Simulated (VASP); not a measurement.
**Ni: the relaxed cell at several levels**

Which functional gives the lattice of Ni as experiment finds it, and is a dearer one worth its cost? The levels: PBE, LDA, r2SCAN and PBE + D3(BJ). LASPH is on for some levels and off for others; the table marks which. The start is a cell from a database of measured crystal structures.

Program: VASP 6.6.1. Level of theory: PBE, spin-polarised from a ferromagnetic start (one magnetic atom a cell); plane waves and PAW (Ni), in the first sound run; inputs show where later runs differ. Results are calculated unless marked as measured.

**Measured values to reproduce.**

For Ni, fcc (bulk nickel powder, synchrotron RAPDF data), “PDFgetX3: A rapid and highly automatable program for processing powder diffraction data into total scattering pair distribution functions” (2012, arxiv:1211.7126) gives, by X-ray total scattering PDF refinement: lattice constant a (cubic a, PDFgetX3 refinement) 3.5237 Å [PDF refinement value without reported uncertainty; measurement temperature not stated in …].

This is a report of a sequence of runs, with most program output left out.

**1. The structure**

Before any relaxation, the start is as follows. The structure is cubic, space group Fm-3m (No. 225). The conventional cell has a = 3.559 Å, b = 3.559 Å, c = 3.559 Å, α = 90.00°, β = 90.00°, γ = 90.00°. Ni has 12 Ni at 2.52 Å nearest.

As a file:

```xyz
1
Lattice="0.0000 1.7793 1.7793 1.7793 0.0000 1.7793 1.7793 1.7793 0.0000" Properties=species:S:1:pos:R:3 pbc="T T T"
Ni    0.0000    0.0000    0.0000
```

**2. Relaxation with PBE**

The start need not lie at this functional's minimum. ISIF = 3 frees volume, shape and positions, and EDIFFG sets the threshold on forces and stress at which the search stops. PBE, the usual starting point, adds the gradient of the density.

Input file INCAR:

```
SYSTEM = Ni
PREC = Accurate
ENCUT = 520
EDIFF = 1E-06
NELM = 100
ISMEAR = -1
SIGMA = 0.05
LREAL = .FALSE.
ALGO = Normal
GGA = PE
NBANDS = 11
ISPIN = 2
MAGMOM = 1
LMAXMIX = 4
LORBIT = 11
LWAVE = .FALSE.
LCHARG = .FALSE.
KPAR = 2
IBRION = 2
NSW = 60
ISIF = 3
EDIFFG = -0.01
```

Input file POSCAR:

```
Ni
1.0
    0.0000000000      1.7793500000      1.7793500000
    1.7793500000      0.0000000000      1.7793500000
    1.7793500000      1.7793500000      0.0000000000
Ni
1
Direct
    0.0000000000      0.0000000000      0.0000000000
```

Input file KPOINTS:

```
Automatic mesh
0
Gamma
11 11 11
0 0 0
```

Potentials, in the order of the species: Ni (PBE family, release 64).

Run with:

```console
> mpirun -np 2 vasp_std
```

It took 32 s on 2 MPI ranks of AMD EPYC 7R43, shared host; peak memory 0.21 GiB.

The cell holds one magnetic atom, so no antiferromagnetic order fits into it. The k-mesh is coarse for a metal. LASPH is off, so gradient terms of the non-spherical density inside the spheres are left out; for open d or f shells this can shift gaps and moments. The run keeps the 48 symmetry operations of its start, so it cannot find a distortion of lower symmetry.

The steps of the relaxation:

```csv
step,energy less that of the first step (eV),largest force (eV/Å),pressure (GPa),volume (Å³)
1,0.0000,0.0000,-6.52,11.27
2,-0.0018,0.0000,6.64,10.54
3,-0.0084,0.0000,0.02,10.87
```

```csv
"conventional cell, symmetrised",before,after,change
a (Å),3.559,3.516,-1.2 %
b (Å),3.559,3.516,-1.2 %
c (Å),3.559,3.516,-1.2 %
volume (Å³/atom),11.27,10.87,-3.5 %
```

The relaxed structure:

```xyz
1
Lattice="0.0000 1.7581 1.7581 1.7581 0.0000 1.7581 1.7581 1.7581 0.0000" Properties=species:S:1:pos:R:3 pbc="T T T"
Ni    0.0000    0.0000    0.0000
```

This step gave:

- electrons: 10
- bands: 11
- irreducible k-points: 56
- symmetry operations: 48
- free energy (TOTEN): -5.476 eV
- energy at zero smearing: -5.469 eV
- Fermi energy: 9.378 eV
- pressure: 0.02405 GPa
- moment of the cell, from the last line of the log: 0.5758 μB
- metallic: yes
- SCF cycles over all ionic steps: 29

Spin moment in the PAW sphere by atom:

| atom | spin moment in the PAW sphere (μB) |
| --- | --- |
| Ni1 | 0.589 |

It ends with forces that vanish by symmetry and a pressure of 0.02 GPa. The volume lies -3.5 % from that of the database's start, which holds the thermal and zero-point expansion of its experiment. The conventional cell has a = 3.516 Å. Against its usual tendency, PBE gives a cell smaller than the listed one.

**3. Relaxation with LDA**

This step: LDA, spin-polarised from a ferromagnetic start (one magnetic atom a cell); plane waves and PAW (Ni) (VASP 6.6.1).

LDA, the lowest rung, knows the local density alone.

Edit INCAR of step 2 so:

```diff
@@ -9,3 +9,3 @@
 ALGO = Normal
-GGA = PE
+GGA = CA
 NBANDS = 11
```

POSCAR is that of step 2.

KPOINTS is that of step 2.

Run with:

```console
> mpirun -np 2 vasp_std
```

The job ended after 45 s (2 MPI ranks; peak memory 0.2 GiB; 88 s of CPU time).

The PAW data sets were made with PBE, though LDA sets exist; this is a small mismatch. After so large a change of volume the plane waves of the start cell no longer fit, so the final stress carries a basis-set error.

Relaxation path:

```csv
step,energy less that of the first step (eV),largest force (eV/Å),pressure (GPa),volume (Å³)
1,0.0000,0.0000,-21.92,11.27
2,0.0269,0.0000,39.56,8.94
3,-0.0941,0.0000,-0.60,10.07
4,-0.0941,0.0000,-0.03,10.04
```

```
conventional cell, symmetrised  before  after   change
                         a (Å)   3.559  3.425   -3.8 %
                         b (Å)   3.559  3.425   -3.8 %
                         c (Å)   3.559  3.425   -3.8 %
              volume (Å³/atom)   11.27  10.04  -10.9 %
```

Final coordinates:

```xyz
1
Lattice="0.0000 1.7124 1.7124 1.7124 0.0000 1.7124 1.7124 1.7124 0.0000" Properties=species:S:1:pos:R:3 pbc="T T T"
Ni    0.0000    0.0000    0.0000
```

This step gave:

```yaml
free_energy_toten: -6.604 eV
energy_at_zero_smearing: -6.598 eV
fermi_energy: 10.08 eV
pressure: -0.02860 GPa
moment_of_the_cell_from_the_last_line_of_the_log: 0.5673 μB
scf_cycles_over_all_ionic_steps: 36
```

It ends at 10.04 Å³/atom, -10.9 % from the start, with -0.03 GPa left. The conventional cell has a = 3.425 Å.

**4. Relaxation with r2SCAN**

This step: r2SCAN, spin-polarised from a ferromagnetic start (one magnetic atom a cell); plane waves and PAW (Ni) (VASP 6.6.1).

r2SCAN adds the kinetic-energy density, costs more than a GGA and is run with LASPH.

Edit INCAR of step 3 so:

```diff
@@ -9,3 +9,4 @@
 ALGO = Normal
-GGA = CA
+METAGGA = R2SCAN
+LASPH = .TRUE.
 NBANDS = 11
```

POSCAR is that of step 3.

KPOINTS is that of step 3.

Run with:

```console
> mpirun -np 2 vasp_std
```

Elapsed: 3.7 min, on 2 MPI ranks; peak memory 0.21 GiB.

SCAN-type functionals tend to overstate the moments of itinerant magnets. The PAW data sets were made with PBE, which is usual practice but a small mismatch for other functionals.

Step by step:

```csv
step,energy less that of the first step (eV),largest force (eV/Å),pressure (GPa),volume (Å³)
1,0.0000,0.0000,-11.97,11.27
2,-0.0081,0.0000,13.24,9.95
3,-0.0294,0.0000,-0.42,10.52
4,-0.0295,0.0000,-0.08,10.50
```

```csv
"conventional cell, symmetrised",before,after,change
a (Å),3.559,3.476,-2.3 %
b (Å),3.559,3.476,-2.3 %
c (Å),3.559,3.476,-2.3 %
volume (Å³/atom),11.27,10.50,-6.8 %
```

Final coordinates:

```cif
data_structure
_symmetry_space_group_name_H-M 'P 1'
_symmetry_Int_Tables_number 1
_cell_length_a 2.4581
_cell_length_b 2.4581
_cell_length_c 2.4581
_cell_angle_alpha 60.000
_cell_angle_beta 60.000
_cell_angle_gamma 60.000
_cell_volume 10.50
loop_
_atom_site_label
_atom_site_type_symbol
_atom_site_fract_x
_atom_site_fract_y
_atom_site_fract_z
_atom_site_occupancy
Ni1 Ni 0.00000 0.00000 0.00000 1
```

Spin moment in the PAW sphere by atom:

| atom | spin moment in the PAW sphere (μB) |
| --- | --- |
| Ni1 | 0.659 |

It ends at 10.50 Å³/atom, -6.8 % from the start, with -0.08 GPa left. The conventional cell has a = 3.476 Å.

**5. Relaxation with PBE + D3(BJ)**

This step: PBE with D3(BJ), spin-polarised from a ferromagnetic start (one magnetic atom a cell); plane waves and PAW (Ni) (VASP 6.6.1).

A dispersion term adds the long-range attraction that semilocal functionals lack. D3 with Becke-Johnson damping keeps a finite attraction at short range.

Edit INCAR of step 4 so:

```diff
@@ -9,4 +9,4 @@
 ALGO = Normal
-METAGGA = R2SCAN
-LASPH = .TRUE.
+GGA = PE
+IVDW = 12
 NBANDS = 11
```

POSCAR is that of step 4.

KPOINTS is that of step 4.

Run with:

```console
> mpirun -np 2 vasp_std
```

Run time: 43 s. Hardware: 2 MPI ranks; peak memory 0.24 GiB; 84 s of CPU time.

Dispersion corrections of this kind ignore metallic screening and tend to overbind metals.

The steps of the relaxation:

```
step  energy less that of the first step (eV)  largest force (eV/Å)  pressure (GPa)  volume (Å³)
   1                                   0.0000                0.0000          -12.80        11.27
   2                                  -0.0043                0.0000           15.83         9.86
   3                                  -0.0334                0.0000           -0.08        10.50
```

```
conventional cell, symmetrised  before  after  change
                         a (Å)   3.559  3.476  -2.3 %
                         b (Å)   3.559  3.476  -2.3 %
                         c (Å)   3.559  3.476  -2.3 %
              volume (Å³/atom)   11.27  10.50  -6.8 %
```

The relaxed structure:

```
Ni
1.0
     0.00000    1.73793    1.73793
     1.73793    0.00000    1.73793
     1.73793    1.73793    0.00000
Ni
1
Direct
  0.00000 0.00000 0.00000
```

Spin moment in the PAW sphere by atom:

| atom | spin moment in the PAW sphere (μB) |
| --- | --- |
| Ni1 | 0.582 |

It ends at 10.50 Å³/atom, -6.8 % from the start, with -0.08 GPa left. The conventional cell has a = 3.476 Å. Against plain PBE, the dispersion term moves a by -1.1 %.

**6. The cells as a table**

This step: relaxed cells at several levels; plane waves and PAW (VASP 6.6.1).

No new run; the numbers come from the runs before.

Lengths are those of the conventional cell; cost is the wall time of each run, as given at its step, times its ranks, without the set-up around it; LASPH differs between rows, which moves results and costs too. Results by level, by row:

```
       level  volume (Å³/atom)  change from the start (%)  a (Å)  largest site moment (μB)  cost (core minutes)  LASPH
         PBE             10.87                       -3.5  3.516                     0.589                 1.07    off
         LDA             10.04                      -10.9  3.425                     0.568                  1.5    off
      r2SCAN              10.5                       -6.8  3.476                     0.659                  7.3     on
PBE + D3(BJ)              10.5                       -6.8  3.476                     0.582                 1.43    off
```

**7. Summary of results**

| Property | Result |
| --- | --- |
| volume, PBE | 10.87 Å³/atom |
| volume, LDA | 10.04 Å³/atom |
| volume, r2SCAN | 10.50 Å³/atom |
| volume, PBE + D3(BJ) | 10.50 Å³/atom |

**Reading.** For Ni the levels give volumes between 10.04 Å³/atom (LDA) and 10.87 Å³/atom (PBE), a spread of 8.2 %, while the cost of the finished runs spans a factor of 6.8. Within 1 % of experiment on every length: PBE. The nearest, PBE, is among the cheap ones. Thermal and zero-point expansion, often some tenths of a per cent in length, bear on this order: with the measured lengths lowered by an assumed 0.4 % the nearest is still PBE. The costs hold the number of ionic steps as well as the price of the functional. SCAN-type functionals tend to overstate the moments of itinerant magnets. Adding D3(BJ) to PBE changes the volume by -3.4 % (a by -1.1 %). Pairwise corrections of the D and TS kind ignore the screening in a metal, so they may overbind here. Within 0.02 Å all end in space group Fm-3m; the runs can't lower the symmetry of the start. The k-sampling is coarse for a metal, so the Fermi level, moments, pressures and the shape of the cell carry errors. Only the typed magnetic starts were tried, so the magnetic ground state may differ and with it the other results. LASPH is on for some levels and off for others, so differences between them are not the functional's alone. Each is a single relaxation on the plane waves of the start cell, so larger changes of volume carry a basis-set error that was not tested here.

Comparison with the measured values:

```
              quantity  measured             PBE             LDA          r2SCAN    PBE + D3(BJ)
lattice constant a (Å)    3.5237  3.516 (-0.2 %)  3.425 (-2.8 %)  3.476 (-1.3 %)  3.476 (-1.4 %)
```

Measured values from arxiv:1211.7126 (2012).

Verdict: For the lattice constant a, of the levels listed nearest comes PBE (-0.2 %, good agreement) and farthest LDA (-2.8 %, a clear miss). The grades are ours: good and fair within 0.7 and 1.5 % for the lattice constant a. Zero-point motion and thermal expansion are not in the computed lattice constants.

[Lines on the potential files, build, host, timing and source positions are cut from VASP's logs without a mark.]

[Logs are printed without paths, hosts, clocks, repeated set-up lines and the standing remarks that a program may print on its own settings, such as how far it seeks lower states.]

[Hosts, paths, dates, database ids (printed as entryN), source tags and the programs' standing remarks are cut or masked in the printed files.]

[A measured line is paired with the nearest computed mode of its activity, which favours agreement.]

[In band tables of VASP the shares of atoms and orbitals are scaled to a sum of 1 inside the atoms' spheres.]
